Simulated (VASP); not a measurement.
# K2ScAgF6 (Fm-3m) in VASP: single point with PBEsol

Aim: the single point of K2ScAgF6 with PBEsol.

Program: VASP 6.6.1. These are calculated values, not measurements. Logs are shortened: lines on timing, memory, paths and dates and some standing lists are left out, and cuts for length are marked.

### 1 The cell of the first run

The structure is cubic, space group Fm-3m (No. 225). The conventional cell has a = 8.729 Å, b = 8.729 Å, c = 8.729 Å, α = 90.00°, β = 90.00°, γ = 90.00°. K (site symmetry -43m) has 12 F at 3.09 Å and 4 Sc at 3.78 Å and 4 Ag at 3.78 Å within 4.1 Å. Within 2.6 Å of Sc (site symmetry m-3m) lie 6 F at 2.00 Å. Within 3.1 Å of Ag (site symmetry m-3m) lie 6 F at 2.37 Å. Within 2.6 Å of F (site symmetry 4mm) lie 1 Sc at 2.00 Å and 1 Ag at 2.37 Å.

### 2 Single point, PBEsol

INCAR

```
SYSTEM = K2ScAgF6
PREC     = Accurate       ! precision mode
ENCUT    = 520            ! plane-wave cutoff, eV
EDIFF    = 1E-6           ! SCF threshold, eV
ISMEAR   = 0              ! smearing method
SIGMA    = 0.05           ! smearing width, eV
LREAL    = .FALSE.        ! projectors in reciprocal space
LASPH    = .TRUE.         ! aspherical terms in the spheres
NELM     = 100            ! most SCF steps
ALGO     = Normal         ! electronic algorithm
ISIF     = 2              ! what is computed and relaxed
LWAVE    = .FALSE.        ! write WAVECAR
LCHARG   = .FALSE.        ! write CHGCAR
GGA      = PS             ! functional
NBANDS   = 52             ! bands
```

KPOINTS

```
regular mesh
0
G
  6 6 6
  0 0 0
```

POSCAR

```
K2ScAgF6
1.0
    0.0000000000      4.3643476691      4.3643476691
    4.3643476691      0.0000000000      4.3643476691
    4.3643476691      4.3643476691      0.0000000000
K Sc Ag F
2 1 1 6
Direct
    0.2500000000      0.2500000000      0.2500000000
    0.7500000000      0.7500000000      0.7500000000
    0.0000000000      0.0000000000      0.0000000000
    0.5000000000      0.5000000000      0.5000000000
    0.2290232592      0.2290232592      0.7709767408
    0.2290232592      0.7709767408      0.7709767408
    0.7709767408      0.7709767408      0.2290232592
    0.2290232592      0.7709767408      0.2290232592
    0.7709767408      0.2290232592      0.7709767408
    0.7709767408      0.2290232592      0.2290232592
```

Potentials or basis: VASP PAW PBE potentials, release 64 (K_sv, Sc_sv, Ag, F).

Launch:

```sh
> cat potpaw_PBE.64/K_sv/POTCAR potpaw_PBE.64/Sc_sv/POTCAR potpaw_PBE.64/Ag/POTCAR potpaw_PBE.64/F/POTCAR > POTCAR
> mpirun -np 1 vasp_std > vasp.out
```

OUTCAR:

```text
SYSTEM = K2ScAgF6
   PREC = Accurate
   ENCUT = 520
   EDIFF = 1E-6
   ISMEAR = 0
   LREAL = .FALSE.
   LASPH = .TRUE.
   NELM = 100
   ISIF = 2
   GGA = PS

 ion  position               nearest neighbor table
   1  0.250  0.250  0.250-
   2  0.750  0.750  0.750-
   3  0.000  0.000  0.000-   5 2.00   6 2.00   7 2.00   8 2.00   9 2.00  10 2.00
   4  0.500  0.500  0.500-   5 2.37   6 2.37   7 2.37   8 2.37   9 2.37  10 2.37
   5  0.229  0.229  0.771-   3 2.00   4 2.37
   6  0.229  0.771  0.771-   3 2.00   4 2.37
   7  0.771  0.771  0.229-   3 2.00   4 2.37
   8  0.229  0.771  0.229-   3 2.00   4 2.37
   9  0.771  0.229  0.771-   3 2.00   4 2.37
  10  0.771  0.229  0.229-   3 2.00   4 2.37

  LATTYP: Found a face centered cubic cell.
 ALAT       =     8.7286953382

  Lattice vectors:

 A1 = (   0.0000000000,   4.3643476691,   4.3643476691)
 A2 = (   4.3643476691,   0.0000000000,   4.3643476691)
 A3 = (   4.3643476691,   4.3643476691,   0.0000000000)

Analysis of symmetry for initial positions (statically):
=====================================================================
 Subroutine PRICEL returns:
 Original cell was already a primitive cell.

 Routine SETGRP: Setting up the symmetry group for a
 face centered cubic supercell.

 Subroutine GETGRP returns: Found 48 space group operations
 (whereof 48 operations were pure point group operations)
 out of a pool of 48 trial point group operations.

The static configuration has the point symmetry O_h .

Analysis of symmetry for dynamics (positions and initial velocities):
=====================================================================
 Subroutine PRICEL returns:
 Original cell was already a primitive cell.

 Routine SETGRP: Setting up the symmetry group for a
 face centered cubic supercell.

 Subroutine GETGRP returns: Found 48 space group operations
 (whereof 48 operations were pure point group operations)
 out of a pool of 48 trial point group operations.

The dynamic configuration has the point symmetry O_h .

 Subroutine INISYM returns: Found 48 space group operations
 (whereof 48 operations are pure point group operations),
 and found     1 'primitive' translations

----------------------------------------------------------------------------------------

                                     Primitive cell

  volume of cell :     166.2601

  direct lattice vectors                    reciprocal lattice vectors
[... 104 lines left out ...]
   PSTRESS=    0.0 pullay stress
   NELECT =      82.0000    total number of electrons
   NUPDOWN=      -1.0000    fix difference up-down
   EMIN   =  10.00;   EMAX   =-10.00  energy-range for DOS
   EFERMI =   0.00;   METHOD = LEGACY
   ISMEAR =     0;   SIGMA  =   0.05  broadening in eV -4-tet -1-fermi 0-gaus
   EFERMI_NEDOS =   21; number of points for ismear=-14 and -15
   IALGO  =     38    algorithm
   IMIX   =      4    mixing-type and parameters
     AMIX     =   0.40;   BMIX     =  1.00
     AMIX_MAG =   1.60;   BMIX_MAG =  1.00
  volume/ion in A,a.u.               =      16.63       112.20
  Fermi-wavevector in a.u.,A,eV,Ry     =   1.293451  2.444269 22.762771  1.673016
  Thomas-Fermi vector in A             =   2.425096
   LORBIT       =      0    0 simple, 1 ext, 2 COOP (PROOUT), +10 PAW based schemes
   GGA     = PS    functional components
   LHFCALC =     F    Hartree Fock is set to
   AEXX    =    0.0000 exact exchange contribution
   IVDW    =     0    specifies the selected vdW correction
   LEPSILON=     F    determine dielectric tensor
   LRPA    =     F    only Hartree local field effects (RPA)
 non-spin polarized calculation
 Gauss-broadening in eV      SIGMA  =   0.05
  energy-cutoff  :      520.00
  volume of cell :      166.26
 maximum number of plane-waves:      4500
 NGX is ok and might be reduce to    48
   NGX = 23   NGY = 23   NGZ = 23

 number of electron      81.9999953 magnetization

 Free energy of the ion-electron system (eV)
  ---------------------------------------------------
  ext. energy  EPLUGINS =         0.00000000
  ---------------------------------------------------
  free energy    TOTEN  =       -52.74208676 eV

  energy without entropy =      -52.74208676  energy(sigma->0) =      -52.74208676

 E-fermi :   0.8376     XC(G=0):  -9.1465

 val. band max:        0.5366206938   @ k =   0.5000   0.0000   0.0000
 cond. band min:       3.3625397068   @ k =   0.0000   0.0000   0.0000
 fundamental gap:      2.8259190131
 Fermi energy:         0.8376490021

 k-point     1 :       0.0000    0.0000    0.0000
  band No.  band energies     occupation
      1     -47.5039      2.00000
      2     -28.4007      2.00000
      3     -28.3862      2.00000
      4     -26.6063      2.00000
      5     -26.6063      2.00000
      6     -26.6063      2.00000
[... 869 lines left out ...]
     51       8.2132      0.00000
     52       8.4821      0.00000

------------------------ aborting loop because EDIFF is reached ----------------------------------------

  FORCE on cell =-STRESS in cart. coord.  units (eV):
  Direction    XX          YY          ZZ          XY          YZ          ZX
  --------------------------------------------------------------------------------------
  -------------------------------------------------------------------------------------
  Total        0.0983567      0.0983567      0.0983567      0.0000000      0.0000000      0.0000000
  in kB        0.9478217      0.9478217      0.9478217      0.0000000      0.0000000      0.0000000
  external PRESSURE =       0.9478217 kB  Pullay stress =       0.0000000 kB

 VOLUME and BASIS-vectors are now :
 -----------------------------------------------------------------------------
  energy-cutoff  :      520.00
  volume of cell :      166.26
      direct lattice vectors                 reciprocal lattice vectors
     0.000000000  4.364347669  4.364347669    -0.114564658  0.114564658  0.114564658
     4.364347669  0.000000000  4.364347669     0.114564658 -0.114564658  0.114564658
     4.364347669  4.364347669  0.000000000     0.114564658  0.114564658 -0.114564658

 POSITION                                       TOTAL-FORCE (eV/Angst)
 -----------------------------------------------------------------------------------
      2.18217      2.18217      2.18217         0.000000      0.000000      0.000000
      6.54652      6.54652      6.54652         0.000000     -0.000000     -0.000000
      0.00000      0.00000      0.00000         0.000000      0.000000      0.000000
      4.36435      4.36435      4.36435         0.000000      0.000000      0.000000
      4.36435      4.36435      1.99907         0.000000      0.000000      0.097103
      6.72962      4.36435      4.36435        -0.097103      0.000000      0.000000
      4.36435      4.36435      6.72962         0.000000      0.000000     -0.097103
      4.36435      1.99907      4.36435         0.000000      0.097103      0.000000
      4.36435      6.72962      4.36435         0.000000     -0.097103      0.000000
      1.99907      4.36435      4.36435         0.097103      0.000000      0.000000
 -----------------------------------------------------------------------------------
    total drift:                               -0.000000     -0.000000     -0.000000

  FREE ENERGIE OF THE ION-ELECTRON SYSTEM (eV)
  ---------------------------------------------------
  free  energy   TOTEN  =       -52.7420867571 eV

  energy  without entropy=      -52.7420867571  energy(sigma->0) =      -52.74208676
```

OSZICAR:

```text
N       E                     dE             d eps       ncg     rms          rms(c)
DAV:   1     0.102693129697E+04    0.10269E+04   -0.39419E+04  1664   0.157E+03
DAV:   2     0.535055298889E+02   -0.97343E+03   -0.94249E+03  1960   0.469E+02
DAV:   3    -0.518497654493E+02   -0.10536E+03   -0.10404E+03  2144   0.168E+02
DAV:   4    -0.588718213825E+02   -0.70221E+01   -0.69979E+01  2664   0.424E+01
DAV:   5    -0.590810508359E+02   -0.20923E+00   -0.20901E+00  2664   0.554E+00    0.194E+01
DAV:   6    -0.528206591577E+02    0.62604E+01   -0.24356E+01  2508   0.355E+01    0.960E+00
DAV:   7    -0.528217078843E+02   -0.10487E-02   -0.25201E+00  2180   0.723E+00    0.591E+00
DAV:   8    -0.527592228291E+02    0.62485E-01   -0.54999E-01  2220   0.461E+00    0.115E+00
DAV:   9    -0.527406019679E+02    0.18621E-01   -0.91804E-02  2520   0.157E+00    0.356E-01
DAV:  10    -0.527415111965E+02   -0.90923E-03   -0.15043E-02  2552   0.768E-01    0.128E-01
DAV:  11    -0.527420026233E+02   -0.49143E-03   -0.11630E-03  2624   0.214E-01    0.842E-02
DAV:  12    -0.527420783396E+02   -0.75716E-04   -0.38400E-04  2264   0.124E-01    0.215E-02
DAV:  13    -0.527420867424E+02   -0.84028E-05   -0.51098E-05  2440   0.563E-02    0.857E-03
DAV:  14    -0.527420867571E+02   -0.14722E-07   -0.39820E-06  2064   0.159E-02
   1 F= -.52742087E+02 E0= -.52742087E+02  d E =-.685267E-18
```

stdout:

```text
POSCAR found type information on POSCAR K ScAgF
 POSCAR found :  4 types and      10 ions
 scaLAPACK will be used
 -----------------------------------------------------------------------------
|                                                                             |
|                                                                             |
|     You enforced a specific xc type in the INCAR file but a different       |
|     I HOPE YOU KNOW WHAT YOU ARE DOING!                                     |
|                                                                             |
 -----------------------------------------------------------------------------

 LDA part: xc-table for (Slater+PW92), standard interpolation
 POSCAR, INCAR and KPOINTS ok, starting setup
 FFT: planning ... GRIDC
 FFT: planning ... GRID_SOFT
 FFT: planning ... GRID
 WAVECAR not read
 entering main loop
```

Wall time 3.5 min (1 thread of Intel Xeon Platinum 8259CL at 2.50GHz (Skylake/Cascade Lake), shared host); peak memory 0.4 GiB.

What came out:

```
Free energy            : -52.7421 eV
Pressure               : 0.1 GPa
Largest force          : 0.097 eV/Å
Band gap on the k mesh : 2.83 eV, indirect (least direct gap 3.12 eV)
```

Forces in eV/Å, atoms in the order of the input:
```
K    0.000  0.000  0.000
K    0.000  0.000  0.000
Sc   0.000  0.000  0.000
Ag   0.000  0.000  0.000
F    0.000  0.000  0.097
F   -0.097  0.000  0.000
F    0.000  0.000 -0.097
F    0.000  0.097  0.000
F    0.000 -0.097  0.000
F    0.097  0.000  0.000
```

Caveat: the PAW data sets were made with another functional, which shifts forces and pressure a little.
